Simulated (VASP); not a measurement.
# SrCa3 (P1) in VASP: single point with PBEsol

Aim: the single point of SrCa3 with PBEsol.

All numbers are computed with VASP 6.6.1; they aren't measurements. Logs are shortened: lines on timing, memory, paths and dates and some standing lists are left out, and cuts for length are marked.

## (1) The cell of the first run

The typed cell holds 4 atoms: a = 5.496 Å, b = 5.543 Å, c = 5.776 Å, α = 90.95°, β = 90.59°, γ = 87.78°.

## (2) Single point, PBEsol (atoms moved at random and the cell strained at random)

Input file INCAR:

```
SYSTEM = SrCa3
PREC = Accurate
ENCUT = 520
EDIFF = 1E-6
ISMEAR = 0
SIGMA = 0.1
LREAL = .False.
LASPH = .True.
NELM = 100
ALGO = Fast
ISIF = 2
LWAVE = .False.
LCHARG = .True.
GGA = PS
LELF = .True.
LVHAR = .True.
NBANDS = 28
```

Input file KPOINTS:

```
Automatic mesh
0
Gamma
  8 8 6
  0 0 0
```

Input file POSCAR:

```
SrCa3
1.0
    5.4946122490      0.1066176815     -0.0286409965
    0.1066176815      5.5420042372     -0.0468774793
   -0.0286409965     -0.0468774793      5.7755341188
Sr Ca
1 3
Direct
   -0.0190632264      0.0193868359      0.0119508132
   -0.0002343983      0.4876258705      0.4901202879
    0.4635650631     -0.0113350805      0.5300572049
    0.5557343108      0.5043206248     -0.0321300553
```

Potentials or basis: VASP PAW PBE potentials, release 64 (Sr_sv, Ca_sv).

Run with:

```
cat potpaw_PBE.64/Sr_sv/POTCAR potpaw_PBE.64/Ca_sv/POTCAR > POTCAR
mpirun -np 1 vasp_std > vasp.out
```

OUTCAR:

```text
SYSTEM = SrCa3
   PREC = Accurate
   ENCUT = 520
   EDIFF = 1E-6
   ISMEAR = 0
   LREAL = .False.
   LASPH = .True.
   NELM = 100
   ISIF = 2
   GGA = PS

 ion  position               nearest neighbor table
   1  0.981  0.019  0.012-   4 3.50   2 3.76   4 3.76   3 3.86   3 3.96   3 3.98   2 4.01   2 4.07

   2  1.000  0.488  0.490-   1 3.76   1 4.01   1 4.07
   3  0.464  0.989  0.530-   1 3.86   1 3.96   1 3.98
   4  0.556  0.504  0.968-   1 3.50   1 3.76

  LATTYP: Found a triclinic cell.
 ALAT       =     5.5432279218
 B/A-ratio  =     0.9914297712
 C/A-ratio  =     1.0419552384
 COS(alpha) =     0.0103265241
 COS(beta)  =     0.0166661087
 COS(gamma) =     0.0386698963

  Lattice vectors:

 A1 = (   0.1066176815,   5.5420042372,  -0.0468774793)
 A2 = (   5.4946122490,   0.1066176815,  -0.0286409965)
 A3 = (   0.0286409965,   0.0468774793,  -5.7755341188)

Analysis of symmetry for initial positions (statically):
=====================================================================
 Subroutine PRICEL returns:
 Original cell was already a primitive cell.

 Routine SETGRP: Setting up the symmetry group for a
 triclinic supercell.

 Subroutine GETGRP returns: Found  1 space group operations
 (whereof  1 operations were pure point group operations)
 out of a pool of  2 trial point group operations.

The static configuration has the point symmetry C_1 .

Analysis of symmetry for dynamics (positions and initial velocities):
=====================================================================
 Subroutine PRICEL returns:
 Original cell was already a primitive cell.

 Routine SETGRP: Setting up the symmetry group for a
 triclinic supercell.

 Subroutine GETGRP returns: Found  1 space group operations
 (whereof  1 operations were pure point group operations)
 out of a pool of  2 trial point group operations.

The dynamic configuration has the point symmetry C_1 .

 Subroutine INISYM returns: Found  1 space group operations
 (whereof  1 operations are pure point group operations),
 and found     1 'primitive' translations

----------------------------------------------------------------------------------------

                                     Primitive cell

  volume of cell :     175.7898

  direct lattice vectors                    reciprocal lattice vectors
     5.494612249  0.106617682 -0.028640997     0.182068845 -0.003495263  0.000874514
     0.106617682  5.542004237 -0.046877479    -0.003495263  0.180519625  0.001447866
    -0.028640997 -0.046877479  5.775534119     0.000874514  0.001447866  0.173160248

  length of vectors
[... 84 lines left out ...]
   ENCUT  =  520.0 eV  38.22 Ry    6.18 a.u.  10.22 10.31 10.74*2*pi/ulx,y,z
   NELM   =    100;   NELMIN=  2; NELMDL= -5     # of ELM steps
   EDIFF  = 0.1E-05   stopping-criterion for ELM
   LREAL  =      F    real-space projection
   EDIFFG = 0.1E-04   stopping-criterion for IOM
   NSW    =      0    number of steps for IOM
   IBRION =     -1    ionic relax: 0-MD 1-quasi-New 2-CG
   NFREE  =      0    steps in history (QN), initial steepest desc. (CG)
   ISIF   =      2    stress and relaxation
   ISYM   =      2    0-nonsym 1-usesym 2-fastsym
   POTIM  = 0.5000    time-step for ionic-motion
   TEBEG  =    0.0;   TEEND  =   0.0 temperature during run
   PSTRESS=    0.0 pullay stress
   NELECT =      40.0000    total number of electrons
   NUPDOWN=      -1.0000    fix difference up-down
   EMIN   =  10.00;   EMAX   =-10.00  energy-range for DOS
   EFERMI =   0.00;   METHOD = LEGACY
   ISMEAR =     0;   SIGMA  =   0.10  broadening in eV -4-tet -1-fermi 0-gaus
   EFERMI_NEDOS =   21; number of points for ismear=-14 and -15
   IALGO  =     68    algorithm
   IMIX   =      4    mixing-type and parameters
     AMIX     =   0.40;   BMIX     =  1.00
     AMIX_MAG =   1.60;   BMIX_MAG =  1.00
  volume/ion in A,a.u.               =      43.95       296.57
  Fermi-wavevector in a.u.,A,eV,Ry     =   0.999456  1.888698 13.591025  0.998912
  Thomas-Fermi vector in A             =   2.131747
   LORBIT       =      0    0 simple, 1 ext, 2 COOP (PROOUT), +10 PAW based schemes
   GGA     = PS    functional components
   LHFCALC =     F    Hartree Fock is set to
   AEXX    =    0.0000 exact exchange contribution
   IVDW    =     0    specifies the selected vdW correction
   LEPSILON=     F    determine dielectric tensor
   LRPA    =     F    only Hartree local field effects (RPA)
 non-spin polarized calculation
 RMM-DIIS sequential band-by-band and
 Gauss-broadening in eV      SIGMA  =   0.10
  energy-cutoff  :      520.00
  volume of cell :      175.79
 maximum number of plane-waves:      4752
 NGX is ok and might be reduce to    42
   NGX = 21   NGY = 21   NGZ = 21

 number of electron      40.0000000 magnetization

 Free energy of the ion-electron system (eV)
  ---------------------------------------------------
  ext. energy  EPLUGINS =         0.00000000
  ---------------------------------------------------
  free energy    TOTEN  =        -7.88082940 eV

  energy without entropy =       -7.85348254  energy(sigma->0) =       -7.86715597

 E-fermi :   1.8726     XC(G=0):  -7.7944

 val. band max:        1.8717716032   @ k =   0.1250   0.2500   0.3333
 cond. band min:       1.8765285803   @ k =   0.3750   0.1250   0.1667
 fundamental gap:      0.0047569771
 Fermi energy:         1.8725677764

 k-point     1 :       0.0000    0.0000    0.0000
  band No.  band energies     occupation
      1     -40.0511      2.00000
      2     -40.0388      2.00000
      3     -40.0261      2.00000
      4     -34.2476      2.00000
      5     -21.1706      2.00000
      6     -21.1550      2.00000
[... 733 lines left out ...]
     27       3.3933      0.00000
     28       3.9116      0.00000

 [... further k-points ...]
[... 5 lines left out ...]
  --------------------------------------------------------------------------------------
  -------------------------------------------------------------------------------------
  Total       -0.0607507      0.6610942     -0.1994657     -0.8084093      0.0921878      0.3480293
  in kB       -0.5536924      6.0253240     -1.8179639     -7.3679785      0.8402148      3.1719978
  external PRESSURE =       1.2178893 kB  Pullay stress =       0.0000000 kB

 VOLUME and BASIS-vectors are now :
 -----------------------------------------------------------------------------
  energy-cutoff  :      520.00
  volume of cell :      175.79
      direct lattice vectors                 reciprocal lattice vectors
     5.494612249  0.106617682 -0.028640997     0.182068845 -0.003495263  0.000874514
     0.106617682  5.542004237 -0.046877479    -0.003495263  0.180519625  0.001447866
    -0.028640997 -0.046877479  5.775534119     0.000874514  0.001447866  0.173160248

 POSITION                                       TOTAL-FORCE (eV/Angst)
 -----------------------------------------------------------------------------------
      5.39159      0.21147      0.04002         0.452572     -0.423648     -0.033984
      5.53128      2.78604      2.77921         0.035366      0.250297      0.079329
      2.63734      5.50376      3.00174         0.382239      0.039675     -0.388750
      3.07959      2.80883      5.55041        -0.870177      0.133675      0.343404
 -----------------------------------------------------------------------------------
    total drift:                                0.000151      0.000107     -0.000068

  FREE ENERGIE OF THE ION-ELECTRON SYSTEM (eV)
  ---------------------------------------------------
  free  energy   TOTEN  =        -7.8808293987 eV

  energy  without entropy=       -7.8534825436  energy(sigma->0) =       -7.86715597
```

OSZICAR:

```text
N       E                     dE             d eps       ncg     rms          rms(c)
DAV:   1     0.359776143290E+03    0.35978E+03   -0.19185E+04 11024   0.129E+03
DAV:   2     0.168190713850E+02   -0.34296E+03   -0.33877E+03 11540   0.374E+02
DAV:   3    -0.561235499974E+01   -0.22431E+02   -0.22083E+02 17952   0.701E+01
[... 42 lines left out ...]
RMM:  46    -0.788082520566E+01   -0.12052E-05   -0.13152E-05  6947   0.703E-03    0.183E-02
RMM:  47    -0.788082655171E+01   -0.13461E-05   -0.14483E-05  6852   0.673E-03    0.187E-02
RMM:  48    -0.788082754949E+01   -0.99778E-06   -0.10505E-05  7041   0.652E-03    0.187E-02
RMM:  49    -0.788082862401E+01   -0.10745E-05   -0.11535E-05  6730   0.623E-03    0.190E-02
RMM:  50    -0.788082939873E+01   -0.77472E-06   -0.84249E-06  6752   0.600E-03
   1 F= -.78808294E+01 E0= -.78671560E+01  d E =-.273469E-01
```

It took 51 min on 1 thread of Intel Xeon 8259CL, shared host; peak memory 0.93 GiB.

Results:

```yaml
Free_energy: -7.8808 eV
Pressure: 0.1 GPa
Largest_force: 0.945 eV/Å
Band_gap_on_the_k_mesh: zero (bands 20 and 21 overlap by 0.51 eV)
```

Forces on the atoms (eV/Å):
```
Sr   0.453 -0.424 -0.034
Ca   0.035  0.250  0.079
Ca   0.382  0.040 -0.389
Ca  -0.870  0.134  0.343
```

Caveat: the cell differs from its parent crystal (atoms moved at random and the cell strained at random); the PAW data sets were made with another functional, which shifts forces and pressure a little.
